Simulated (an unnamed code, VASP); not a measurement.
# BaTiO3: VASP beside the unnamed code, part 2 of 2

Aim: how closely do two programs agree when they are given the same cell, functional and k mesh? The structure shown is the start of the unnamed-code relaxation below; VASP solves that cell, so the two are compared at the walk's first step.

VASP 6.6.1 and the unnamed code.

So far. Step 4 (Side by side): The forces differ by 26 meV/Å r.m.s., which is 51.1 % of the r.m.s. force of 0.052 eV/Å (both taken over all components).

## (5) the unnamed code: relaxation, PBEsol

Level of this step: the unnamed code beside VASP: Kohn-Sham DFT, plane waves, PBEsol (unnamed code).

The two programs are compared at the cell with which this relaxation starts, whose forces are those of its first step. The cell compared in this pair holds 60.77 Å³, against 65.83 Å³ for the pair before.

The structure compared here is the start of the unnamed-code relaxation; VASP solves that cell, so the two are compared at the walk's first step.

Input file input.yaml:

```yaml
crystal:
  lattice:
    - [3.9149824155, 0.0, 0.0]
    - [0.0, 3.9149824155, 0.0]
    - [0.0, 0.0, 3.964573725]
  atoms:
    - { symbol: O, position: [0.5, 0.5, 0.0223675553] }
    - { symbol: O, position: [0.5, 0.0, 0.5155916473] }
    - { symbol: O, position: [0.0, 0.5, 0.5155916473] }
    - { symbol: Ti, position: [0.5, 0.5, 0.4883249491] }
    - { symbol: Ba, position: [0.0, 0.0, 0.0011242011] }
kpoints:
  mp_grid: { grid: [8, 8, 8] }
hamiltonian:
  xc: pbesol
  pseudopotentials: { kind: paw, paw: { folder: soft_1 }, xc_functional: pbe }
scf:
  occupations: { method: fixed }
output:
  forces: true
  stress: true
  eigenvalues: true
relax:
  adjacent_minimum: "off"
  f_tol: 0.001
  max_steps: 60
  cell: { stress_tol: 0.01, fix: [volume] }
```

The run is started by

```console
> dft run input.yaml --threads 4 --pin off --max-ram 16384MiB --backend cpu --events-out ev --progress --plain --runs-dir out
```

Numbers of over 12 decimals in the logs are rounded to 6 here.

Log:

```text
[...]
Crystal: 5 atoms, lattice volume = 60.765 Å³
Basis set: ecut = 420 eV, 1213 PW (Γ), exchange–correlation on 54×54×54 points (8 copies of the dense FFT grid, shifted against one another)
Bands: 25, of which v1, the nominal top of the filled ones, is band 20 counted from 1 (19 counted from 0)
Symmetry: 8 space group operations
[...]
k-points: 75 of 512 (time reversal used)
[...]
--- Relaxed structure (8 steps of the walk, 8 accepted, 2 SCFs on fresh bases) ---
[...]
cell:  # Å, volume = 60.7654 Å³
    - [3.924807, 0.0, 0]
    - [0.0, 3.924807, 0.0]
    - [0, 0.0, 3.944751]
  atoms:
    - { symbol: O, position: [0.5, 0.5, 0.016824] }
    - { symbol: O, position: [0.5, 0.0, 0.513471] }
    - { symbol: O, position: [0, 0.5, 0.513471] }
    - { symbol: Ti, position: [0.5, 0.5, 0.495118] }
    - { symbol: Ba, position: [0, 0.0, 0.00411632] }
[key lines of the parts left out:]
SCF converged after 10 iterations
Free energy (F): -10027.593083 eV
Fermi energy:    10.925550 eV
P = ⅓ Tr σ = 6.1468 GPa (61.468 kbar)
```

Run time: 38 s. Hardware: 4 threads of Arm Neoverse V1, shared host; peak memory 0.48 GiB.

## (6) VASP: single point, PBEsol, start cell, pair 2

The same cell, functional and mesh now go to VASP, with its own data sets.

Input file INCAR:

```
SYSTEM = BaTiO3
PREC = Accurate
ENCUT = 520
EDIFF = 1E-06
NELM = 120
ISMEAR = 0
SIGMA = 0.01
LREAL = .FALSE.
ALGO = Normal
GGA = PS
NBANDS = 26
LASPH = .TRUE.
LORBIT = 11
LWAVE = .FALSE.
LCHARG = .FALSE.
ISIF = 2
GGA_COMPAT = .FALSE.
EFERMI = MIDGAP
KPAR = 2
```

Input file POSCAR:

```
BaTiO3
1.0
    3.9149820000      0.0000000000      0.0000000000
    0.0000000000      3.9149820000      0.0000000000
    0.0000000000      0.0000000000      3.9645740000
O Ti Ba
3 1 1
Direct
    0.5000000000      0.5000000000      0.0223675986
    0.5000000000      0.0000000000      0.5155915869
    0.0000000000      0.5000000000      0.5155915869
    0.5000000000      0.5000000000      0.4883248490
    0.0000000000      0.0000000000      0.0011242065
```

Input file KPOINTS:

```
Automatic mesh
0
Gamma
8 8 8
0 0 0
```

The projector-augmented-wave data sets are O, Ti_sv and Ba_sv (PBE family, release 64).

The run is started by

```console
> mpirun -np 2 vasp_std
```

Log:

```text
[banner, memory and clock lines left out]
running    2 mpi-ranks, on    1 nodes
[...]
[... a notice as in an earlier step ...]

 LDA part: xc-table for (Slater+PW92), standard interpolation
 POSCAR, INCAR and KPOINTS ok, starting setup
[...]
entering main loop
       N       E                     dE             d eps       ncg     rms          rms(c)
DAV:   1     0.451646175424E+03    0.45165E+03   -0.21451E+04  3900   0.169E+03
DAV:   2    -0.625242225362E+00   -0.45227E+03   -0.43704E+03  4536   0.461E+02
DAV:   3    -0.495312906500E+02   -0.48906E+02   -0.48285E+02  5436   0.145E+02
DAV:   4    -0.518323913668E+02   -0.23011E+01   -0.22974E+01  5776   0.281E+01
[...]
DAV:  14    -0.419158471088E+02    0.33687E-03   -0.12346E-03  5488   0.269E-01    0.226E-02
DAV:  15    -0.419158474335E+02   -0.32473E-06   -0.64574E-05  4480   0.538E-02    0.588E-03
DAV:  16    -0.419158471021E+02    0.33142E-06   -0.29900E-06  4202   0.118E-02
   1 F= -.41915847E+02 E0= -.41915847E+02  d E =0.000000E+00
```

From OUTCAR (step 6):

```text
  Total        3.4257846      3.4257846      3.4269856      0.0000000     -0.0000000      0.0000000
  in kB       90.3263722     90.3263722     90.3580379      0.0000000     -0.0000000      0.0000000
  external PRESSURE =      90.3369274 kB  Pullay stress =       0.0000000 kB

 POSITION                                       TOTAL-FORCE (eV/Angst)
 -----------------------------------------------------------------------------------
      1.95749      1.95749      0.08868         0.000000     -0.000000     -0.203312
      1.95749      0.00000      2.04410         0.000000     -0.000000     -0.003739
      0.00000      1.95749      2.04410         0.000000      0.000000     -0.003739
      1.95749      1.95749      1.93600         0.000000      0.000000      0.164995
      0.00000      0.00000      0.00446         0.000000     -0.000000      0.045794
 -----------------------------------------------------------------------------------
    total drift:                                0.000000      0.000000      0.000579

  FREE ENERGIE OF THE ION-ELECTRON SYSTEM (eV)
  ---------------------------------------------------
  free  energy   TOTEN  =       -41.9158471021 eV

  energy  without entropy=      -41.9158471021  energy(sigma->0) =      -41.91584710

[... 1 part as in an earlier step ...]

[... 2 further parts left out ...]
[key lines of the parts left out:]
E-fermi :   5.0945
```

The run ends at a pressure of 9.03 GPa, with forces up to 0.20 eV/Å.

## (7) Comparison

Forces (eV/Å; atoms numbered as in POSCAR):

```csv
atom,"unnamed code x, y, z","VASP x, y, z"
O1,"0.000, 0.000, -0.166","0.000, 0.000, -0.203"
O2,"0.000, 0.000, 0.013","0.000, 0.000, -0.004"
O3,"0.000, 0.000, 0.013","0.000, 0.000, -0.004"
Ti4,"0.000, 0.000, 0.126","0.000, 0.000, 0.165"
Ba5,"0.000, 0.000, 0.013","0.000, 0.000, 0.046"
```

The forces differ by 17 meV/Å r.m.s., which is 25.2 % of the r.m.s. force of 0.069 eV/Å (both taken over all components).

## (8) the unnamed code: relaxation, PBEsol

The two programs are compared at the cell with which this relaxation starts, whose forces are those of its first step. The cell compared in this pair holds 62.03 Å³, against 60.77 Å³ for the pair before.

The structure compared here is the start of the unnamed-code relaxation; VASP solves that cell, so the two are compared at the walk's first step.

input.yaml, the sections that differ from step 5:

```yaml
crystal:
  lattice:
    - [3.9290896616, 0.0, 0.0]
    - [0.0, 3.9290896616, 0.0]
    - [0.0, 0.0, 4.0181587737]
  atoms:
    - { symbol: O, position: [0.5, 0.5, 0.0278909301] }
    - { symbol: O, position: [0.5, 0.0, 0.517183806] }
    - { symbol: O, position: [0.0, 0.5, 0.517183806] }
    - { symbol: Ti, position: [0.5, 0.5, 0.4827787766] }
    - { symbol: Ba, position: [0.0, 0.0, -0.0020373187] }
# kpoints, hamiltonian, scf, output, relax: as in step 5
```

The run is started by

```console
> dft run input.yaml --threads 4 --pin off --max-ram 16384MiB --backend cpu --events-out ev --progress --plain --runs-dir out
```

Log:

```text
[...]
Crystal: 5 atoms, lattice volume = 62.031 Å³
Basis set: ecut = 420 eV, 1221 PW (Γ), exchange–correlation on 54×54×54 points (8 copies of the dense FFT grid, shifted against one another)
Bands: 25, of which v1, the nominal top of the filled ones, is band 20 counted from 1 (19 counted from 0)
Symmetry: 8 space group operations
[...]
k-points: 75 of 512 (time reversal used)
[...]
--- Relaxed structure (8 steps of the walk, 8 accepted, 2 SCFs on fresh bases) ---
[...]
cell:  # Å, volume = 62.0313 Å³
    - [3.941983, 0.0, 0]
    - [0.0, 3.941983, 0.0]
    - [0, 0.0, 3.991916]
  atoms:
    - { symbol: O, position: [0.5, 0.5, 0.022368] }
    - { symbol: O, position: [0.5, 0.0, 0.515592] }
    - { symbol: O, position: [0, 0.5, 0.515592] }
    - { symbol: Ti, position: [0.5, 0.5, 0.488325] }
    - { symbol: Ba, position: [0, 0.0, 0.0011242] }
[key lines of the parts left out:]
SCF converged after 10 iterations
Free energy (F): -10027.627921 eV
Fermi energy:    10.659503 eV
P = ⅓ Tr σ = 2.7866 GPa (27.866 kbar)
```

The job ended after 40 s (4 threads of Arm Neoverse V1, shared host; peak memory 0.49 GiB).

## (9) VASP: single point, PBEsol, start cell, pair 3

The same cell, functional and mesh now go to VASP, with its own data sets.

INCAR is that of step 6.

Input file POSCAR:

```
BaTiO3
1.0
    3.9290900000      0.0000000000      0.0000000000
    0.0000000000      3.9290900000      0.0000000000
    0.0000000000      0.0000000000      4.0181590000
O Ti Ba
3 1 1
Direct
    0.5000000000      0.5000000000      0.0278908824
    0.5000000000      0.0000000000      0.5171838646
    0.0000000000      0.5000000000      0.5171838646
    0.5000000000      0.5000000000      0.4827788049
    0.0000000000      0.0000000000      0.9979627486
```

KPOINTS is that of step 6.

The run is started by

```console
> mpirun -np 2 vasp_std
```

Log:

```text
[... set-up lines as in an earlier step ...]
 entering main loop
       N       E                     dE             d eps       ncg     rms          rms(c)
DAV:   1     0.443979405452E+03    0.44398E+03   -0.21200E+04  3900   0.168E+03
DAV:   2    -0.561639462042E+01   -0.44960E+03   -0.43461E+03  4618   0.458E+02
DAV:   3    -0.497837491255E+02   -0.44167E+02   -0.43947E+02  5494   0.141E+02
DAV:   4    -0.518686326275E+02   -0.20849E+01   -0.20819E+01  5876   0.266E+01
[...]
DAV:  14    -0.419655818579E+02    0.27186E-03   -0.98001E-04  5538   0.241E-01    0.158E-02
DAV:  15    -0.419655826735E+02   -0.81559E-06   -0.51403E-05  4428   0.454E-02    0.469E-03
DAV:  16    -0.419655826525E+02    0.21013E-07   -0.18470E-06  3804   0.875E-03
   1 F= -.41965583E+02 E0= -.41965583E+02  d E =0.000000E+00
```

Parts of OUTCAR (step 9):

```text
  Total        2.2171544      2.2171544      2.2140285      0.0000000      0.0000000      0.0000000
  in kB       57.2658164     57.2658164     57.1850785      0.0000000      0.0000000      0.0000000
  external PRESSURE =      57.2389037 kB  Pullay stress =       0.0000000 kB

 POSITION                                       TOTAL-FORCE (eV/Angst)
 -----------------------------------------------------------------------------------
      1.96454      1.96454      0.11207         0.000000     -0.000000     -0.256007
      1.96454      0.00000      2.07813         0.000000      0.000000     -0.005836
      0.00000      1.96454      2.07813         0.000000      0.000000     -0.005836
      1.96454      1.96454      1.93988         0.000000     -0.000000      0.211263
      0.00000      0.00000      4.00997        -0.000000      0.000000      0.056415
 -----------------------------------------------------------------------------------
    total drift:                                0.000000      0.000000     -0.000053

  FREE ENERGIE OF THE ION-ELECTRON SYSTEM (eV)
  ---------------------------------------------------
  free  energy   TOTEN  =       -41.9655826525 eV

  energy  without entropy=      -41.9655826525  energy(sigma->0) =      -41.96558265

[... 1 part as in an earlier step ...]

[... 2 further parts left out ...]
[key lines of the parts left out:]
E-fermi :   4.9631
```

The run ends at a pressure of 5.72 GPa, with forces up to 0.26 eV/Å.

## (10) Side by side

Forces (eV/Å; atoms numbered as in POSCAR):

```csv
atom,"unnamed code x, y, z","VASP x, y, z"
O1,"0.000, 0.000, -0.205","0.000, 0.000, -0.256"
O2,"0.000, 0.000, 0.015","0.000, 0.000, -0.006"
O3,"0.000, 0.000, 0.015","0.000, 0.000, -0.006"
Ti4,"0.000, 0.000, 0.158","0.000, 0.000, 0.211"
Ba5,"0.000, 0.000, 0.017","0.000, 0.000, 0.056"
```

The forces differ by 23 meV/Å r.m.s., which is 26.3 % of the r.m.s. force of 0.087 eV/Å (both taken over all components).

## (11) Summary of results

| Item | Value |
| --- | --- |
| r.m.s. force difference (single point, PBEsol, start cell, pair 1) | 26 meV/Å |
| r.m.s. force difference (single point, PBEsol, start cell, pair 2) | 17 meV/Å |
| r.m.s. force difference (single point, PBEsol, start cell, pair 3) | 23 meV/Å |

In words: The r.m.s. force difference is 26 meV/Å (single point, PBEsol, start cell, pair 1), beyond the 12 meV/Å picked in this series as the mark of a large difference. What causes the difference of the single point, PBEsol, start cell, pair 1 pair stays open here. What causes the difference of the single point, PBEsol, start cell, pair 2 pair stays open here. What causes the difference of the single point, PBEsol, start cell, pair 3 pair stays open here. 9 further pairs of this series are not shown here. Such differences can come from data sets, numerical settings and the points named under the comparisons, not from the functional's error against experiment.

[Lines on the potential files, build, host, timing and source positions are cut from VASP's logs without a mark.]

[Logs are printed without paths, hosts, clocks, repeated set-up lines and the standing remarks that a program may print on its own settings, such as how far it seeks lower states.]

[Hosts, paths, dates, database ids (printed as entryN), source tags and the programs' standing remarks are cut or masked in the printed files.]

[VASP runs that did not converge can be left out without a line of their own.]
